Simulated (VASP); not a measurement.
# ZrGeSe (P4/nmm) in VASP: relaxation of cell and atoms with PBEsol

Aim: the relaxation of cell and atoms of ZrGeSe with PBEsol.

Everything below comes from runs of VASP 6.6.1. Logs are shortened: lines on timing, memory, paths and dates and some standing lists are left out, and cuts for length are marked.

**1. The crystal as given**

Symmetry: P4/nmm, No. 129, tetragonal system. The conventional cell has a = 3.629 Å, b = 3.629 Å, c = 8.134 Å, α = 90.00°, β = 90.00°, γ = 90.00°. Around Zr (site symmetry 4mm) lie 5 Se at 2.74 to 2.88 Å and 4 Ge at 2.81 Å. Ge (site symmetry -4m2) has 4 Ge at 2.57 Å and 4 Zr at 2.81 Å as nearest neighbours. Se (site symmetry 4mm) has 5 Zr at 2.74 to 2.88 Å as nearest neighbours.

**2. Relaxation of cell and atoms, PBEsol, target pressure 6 GPa, at which the enthalpy is minimised**

INCAR

```
PREC = Accurate
ENCUT = 600
EDIFF = 1E-7
ISMEAR = 1
SIGMA = 0.1
LREAL = False
LASPH = True
NELM = 80
ALGO = Normal
ISIF = 3
LWAVE = False
LCHARG = False
GGA = PS
IBRION = 2
NSW = 90
EDIFFG = -0.005
PSTRESS = 60.0
KPAR = 2
```

KPOINTS

```
Automatic mesh
0
Gamma
  10 10 6
```

POSCAR

```
ZrGeSe                                  
1.0
    3.6289443533      0.0000000000      0.0000000000
    0.0000000000      3.6289443533      0.0000000000
    0.0000000000      0.0000000000      8.1342183812
  Zr              Ge              Se            
     2     2     2
Direct
     0.0000000000000000    0.5000000000000000    0.2642009088853661
     0.5000000000000000    0.0000000000000000    0.7357990911146340
     0.0000000000000000    0.0000000000000000    0.0000000000000000
     0.5000000000000000    0.5000000000000000    0.0000000000000000
     0.0000000000000000    0.5000000000000000    0.6185246723971106
     0.5000000000000000    0.0000000000000000    0.3814753276028892
```

Potentials or basis: VASP PAW PBE potentials, release 64 (Zr_sv, Ge_d, Se).

On the command line:

```console
$ cat potpaw_PBE.64/Zr_sv/POTCAR potpaw_PBE.64/Ge_d/POTCAR potpaw_PBE.64/Se/POTCAR > POTCAR
$ mpirun -np 2 vasp_std > vasp.out
```

OUTCAR:

```text
PREC = Accurate
   ENCUT = 600
   EDIFF = 1E-7
   ISMEAR = 1
   LREAL = False
   LASPH = True
   NELM = 80
   ISIF = 3
   GGA = PS
   IBRION = 2
   NSW = 90
   EDIFFG = -0.005
   PSTRESS = 60.0

 ion  position               nearest neighbor table
   1  0.000  0.500  0.264-   6 2.74   6 2.74   6 2.74   6 2.74   4 2.81   4 2.81   3 2.81   3 2.81
                             5 2.88
   2  0.500  0.000  0.736-   5 2.74   5 2.74   5 2.74   5 2.74   4 2.81   3 2.81   3 2.81   4 2.81
                             6 2.88
   3  0.000  0.000  0.000-   4 2.57   4 2.57   4 2.57   4 2.57   2 2.81   2 2.81   1 2.81   1 2.81

   4  0.500  0.500  0.000-   3 2.57   3 2.57   3 2.57   3 2.57   2 2.81   1 2.81   1 2.81   2 2.81

   5  0.000  0.500  0.619-   2 2.74   2 2.74   2 2.74   2 2.74   1 2.88
   6  0.500  0.000  0.381-   1 2.74   1 2.74   1 2.74   1 2.74   2 2.88

  LATTYP: Found a simple tetragonal cell.
 ALAT       =     3.6289443533
 C/A-ratio  =     2.2414833597

  Lattice vectors:

 A1 = (   3.6289443533,   0.0000000000,   0.0000000000)
 A2 = (   0.0000000000,   3.6289443533,   0.0000000000)
 A3 = (   0.0000000000,   0.0000000000,   8.1342183812)

Analysis of symmetry for initial positions (statically):
=====================================================================
 Subroutine PRICEL returns:
 Original cell was already a primitive cell.

 Routine SETGRP: Setting up the symmetry group for a
 simple tetragonal supercell.

 Subroutine GETGRP returns: Found 16 space group operations
 (whereof  8 operations were pure point group operations)
 out of a pool of 16 trial point group operations.

The static configuration has the point symmetry D_2d.
 The point group associated with its full space group is D_4h.

Analysis of symmetry for dynamics (positions and initial velocities):
=====================================================================
 Subroutine PRICEL returns:
 Original cell was already a primitive cell.

 Routine SETGRP: Setting up the symmetry group for a
 simple tetragonal supercell.

 Subroutine GETGRP returns: Found 16 space group operations
 (whereof  8 operations were pure point group operations)
 out of a pool of 16 trial point group operations.

The dynamic configuration has the point symmetry D_2d.
 The point group associated with its full space group is D_4h.

 Subroutine INISYM returns: Found 16 space group operations
 (whereof  8 operations are pure point group operations),
 and found     1 'primitive' translations

----------------------------------------------------------------------------------------

                                     Primitive cell

  volume of cell :     107.1215

  direct lattice vectors                    reciprocal lattice vectors
     3.628944353  0.000000000  0.000000000     0.275562230  0.000000000  0.000000000
     0.000000000  3.628944353  0.000000000     0.000000000  0.275562230  0.000000000
     0.000000000  0.000000000  8.134218381     0.000000000  0.000000000  0.122937442

  length of vectors
     3.628944353  3.628944353  8.134218381     0.275562230  0.275562230  0.122937442

  position of ions in fractional coordinates (direct lattice)
     0.000000000  0.500000000  0.264200909
     0.500000000  0.000000000  0.735799091
     0.000000000  0.000000000  0.000000000
     0.500000000  0.500000000  0.000000000
     0.000000000  0.500000000  0.618524672
     0.500000000  0.000000000  0.381475328

  ion indices of the primitive-cell ions
   primitive index   ion index
                 1           1
                 2           2
                 3           3
                 4           4
                 5           5
                 6           6

----------------------------------------------------------------------------------------

 KPOINTS: Automatic mesh

Automatic generation of k-mesh.
 Grid dimensions read from file:
 generate k-points for:   10   10    6

 Generating k-lattice:

  Cartesian coordinates                     Fractional coordinates (reciprocal lattice)
     0.027556223  0.000000000  0.000000000     0.100000000  0.000000000  0.000000000
     0.000000000  0.027556223  0.000000000     0.000000000  0.100000000  0.000000000
     0.000000000  0.000000000  0.020489574     0.000000000  0.000000000  0.166666667

  Length of vectors
     0.027556223  0.027556223  0.020489574

  Shift w.r.t. Gamma in fractional coordinates (k-lattice)
     0.000000000  0.000000000  0.000000000

 Subroutine IBZKPT returns following result:
 ===========================================

 Found     84 irreducible k-points:

 Following reciprocal coordinates:
            Coordinates               Weight
  0.000000  0.000000  0.000000      1.000000
  0.100000  0.000000  0.000000      4.000000
  0.200000  0.000000  0.000000      4.000000
  0.300000  0.000000  0.000000      4.000000
  0.400000  0.000000  0.000000      4.000000
  0.500000  0.000000  0.000000      2.000000
[... 16 lines left out ...]
  0.100000  0.000000  0.166667      8.000000
  0.200000  0.000000  0.166667      8.000000
 [... further k-points ...]
   k-points           NKPTS =     84   k-points in BZ     NKDIM =     84   number of bands    NBANDS=     38
   number of dos      NEDOS =    301   number of ions     NIONS =      6
   total plane-waves  NPLWV =  63000
   dimension x,y,z NGX =    30 NGY =   30 NGZ =   70
   dimension x,y,z NGXF=    60 NGYF=   60 NGZF=  140
   ions per type =               2   2   2
   NGX,Y,Z   is equivalent  to a cutoff of  13.74, 13.74, 14.31 a.u.
   NGXF,Y,Z  is equivalent  to a cutoff of  27.49, 27.49, 28.61 a.u.
 SYSTEM =  unknown system
   PREC   = accura    normal or accurate (medium, high low for compatibility)
   ISTART =      0    job   : 0-new  1-cont  2-samecut
   ICHARG =      2    charge: 1-file 2-atom 10-const
   ISPIN  =      1    spin polarized calculation?
   LNONCOLLINEAR =      F non collinear calculations
   LSORBIT =      F    spin-orbit coupling
   LASPH  =      T    aspherical Exc in radial PAW
   ENCUT  =  600.0 eV  44.10 Ry    6.64 a.u.   7.25  7.25 16.25*2*pi/ulx,y,z
   NELM   =     80;   NELMIN=  2; NELMDL= -5     # of ELM steps
   EDIFF  = 0.1E-06   stopping-criterion for ELM
   LREAL  =      F    real-space projection
   EDIFFG = -.5E-02   stopping-criterion for IOM
   NSW    =     90    number of steps for IOM
   IBRION =      2    ionic relax: 0-MD 1-quasi-New 2-CG
   NFREE  =      1    steps in history (QN), initial steepest desc. (CG)
   ISIF   =      3    stress and relaxation
   ISYM   =      2    0-nonsym 1-usesym 2-fastsym
   POTIM  = 0.5000    time-step for ionic-motion
   TEBEG  =    0.0;   TEEND  =   0.0 temperature during run
   PSTRESS=   60.0 pullay stress
   NELECT =      64.0000    total number of electrons
   NUPDOWN=      -1.0000    fix difference up-down
   EMIN   =  10.00;   EMAX   =-10.00  energy-range for DOS
   EFERMI =   0.00;   METHOD = LEGACY
   ISMEAR =     1;   SIGMA  =   0.10  broadening in eV -4-tet -1-fermi 0-gaus
   EFERMI_NEDOS =   21; number of points for ismear=-14 and -15
   IALGO  =     38    algorithm
   IMIX   =      4    mixing-type and parameters
     AMIX     =   0.40;   BMIX     =  1.00
     AMIX_MAG =   1.60;   BMIX_MAG =  1.00
  volume/ion in A,a.u.               =      17.85       120.48
  Fermi-wavevector in a.u.,A,eV,Ry     =   1.378826  2.605603 25.866853  1.901160
  Thomas-Fermi vector in A             =   2.503851
   LORBIT       =      0    0 simple, 1 ext, 2 COOP (PROOUT), +10 PAW based schemes
   GGA     = PS    functional components
   LHFCALC =     F    Hartree Fock is set to
   AEXX    =    0.0000 exact exchange contribution
   IVDW    =     0    specifies the selected vdW correction
   LEPSILON=     F    determine dielectric tensor
   LRPA    =     F    only Hartree local field effects (RPA)
 conjugate gradient relaxation of ions
 non-spin polarized calculation
 Methfessel and Paxton  Order N= 1 SIGMA  =   0.10
  energy-cutoff  :      600.00
  volume of cell :      107.12
 maximum number of plane-waves:      3616
 NGX is ok and might be reduce to    30
   NGX = 15   NGY = 15   NGZ = 33

--------------------------------------- Ionic step        1  -------------------------------------------

 number of electron      64.0000014 magnetization

 Free energy of the ion-electron system (eV)
  ---------------------------------------------------
  ext. energy  EPLUGINS =         0.00000000
  ---------------------------------------------------
  free energy    TOTEN  =       -42.46369715 eV

  energy without entropy =      -42.46399733  energy(sigma->0) =      -42.46379721

------------------------ aborting loop because EDIFF is reached ----------------------------------------

  FORCE on cell =-STRESS in cart. coord.  units (eV):
  Direction    XX          YY          ZZ          XY          YZ          ZX
  --------------------------------------------------------------------------------------
  -------------------------------------------------------------------------------------
  Total        4.0267262      4.0267262      3.9995201      0.0000000      0.0000000      0.0000000
  in kB       60.2263081     60.2263081     59.8193953      0.0000000      0.0000000      0.0000000
  external PRESSURE =       0.0906705 kB  Pullay stress =      60.0000000 kB
[... 111 lines left out ...]
  enthalpy is  TOTEN    =       -38.4521139024 eV   P V=        4.0122854824

--------------------------------------- Ionic step        4  -------------------------------------------

 number of electron      64.0000014 magnetization

 Free energy of the ion-electron system (eV)
  ---------------------------------------------------
  ext. energy  EPLUGINS =         0.00000000
  ---------------------------------------------------
  free energy    TOTEN  =       -42.46353620 eV

  energy without entropy =      -42.46386886  energy(sigma->0) =      -42.46364709

 E-fermi :   9.3106     XC(G=0): -11.7683

 val. band max:        9.3096684227   @ k =   0.2000   0.2000   0.0000
 cond. band min:       9.3263376146   @ k =   0.4000   0.0000   0.0000
 fundamental gap:      0.0166691919
 Fermi energy:         9.3106131099

 k-point     1 :       0.0000    0.0000    0.0000
  band No.  band energies     occupation
      1     -40.1437      2.00000
      2     -40.1422      2.00000
      3     -18.3205      2.00000
      4     -18.2675      2.00000
      5     -18.2057      2.00000
      6     -18.2057      2.00000
[... 973 lines left out ...]
     37      10.9008     -0.00000
     38      11.8980      0.00000

 [... further k-points ...]

------------------------ aborting loop because EDIFF is reached ----------------------------------------

  FORCE on cell =-STRESS in cart. coord.  units (eV):
  Direction    XX          YY          ZZ          XY          YZ          ZX
  --------------------------------------------------------------------------------------
  -------------------------------------------------------------------------------------
  Total        4.0236145      4.0236145      4.0381425      0.0000000      0.0000000     -0.0000000
  in kB       60.1823867     60.1823867     60.3996864      0.0000000      0.0000000     -0.0000000
  external PRESSURE =       0.2548200 kB  Pullay stress =      60.0000000 kB
[... 21 lines left out ...]
  FREE ENERGIE OF THE ION-ELECTRON SYSTEM (eV)
  ---------------------------------------------------
  free  energy   TOTEN  =       -42.4635361969 eV

  energy  without entropy=      -42.4638688617  energy(sigma->0) =      -42.46364709

  enthalpy is  TOTEN    =       -38.4521155632 eV   P V=        4.0114206337

 reached required accuracy - stopping structural energy minimisation
```

It took 4.7 min on 2 MPI ranks of AMD EPYC 9R45 (Zen 5), shared host; peak memory 0.5 GiB.

What came out:

```yaml
Free_energy: -42.4635 eV
Energy_change_on_relaxing_the_enthalpy_is_what_falls: +0.0 meV/atom
Ionic_steps: 4
Pressure_after_relaxing: 6.0 GPa
Band_gap_on_the_k_mesh: none (metal or under the smearing width)
```

Forces on the atoms (eV/Å):
```
Zr   0.000  0.000  0.003
Zr   0.000  0.000 -0.003
Ge   0.000  0.000  0.000
Ge   0.000  0.000  0.000
Se   0.000  0.000  0.001
Se   0.000  0.000 -0.001
```

Step by step:
```tsv
step	energy change (eV)	largest force (eV/Å)	pressure (GPa)	volume (Å³)
1	0.0000	0.0102	6.01	107.12
2	-0.0006	0.0058	6.00	107.14
3	-0.0007	0.0054	5.98	107.14
4	0.0002	0.0027	6.03	107.12
```

Final structure:
```
CELL_PARAMETERS angstrom
3.62916 0.00000 0.00000
0.00000 3.62916 0.00000
0.00000 0.00000 8.13292
ATOMIC_POSITIONS crystal
Zr 0.00000 0.50000 0.26411
Zr 0.50000 0.00000 0.73589
Ge 0.00000 0.00000 0.00000
Ge 0.50000 0.50000 0.00000
Se 0.00000 0.50000 0.61863
Se 0.50000 0.00000 0.38137
```

Caveat: the cell is relaxed towards a set pressure, so the enthalpy falls and the energy may rise; the PAW data sets were made with another functional, which shifts forces and pressure a little.
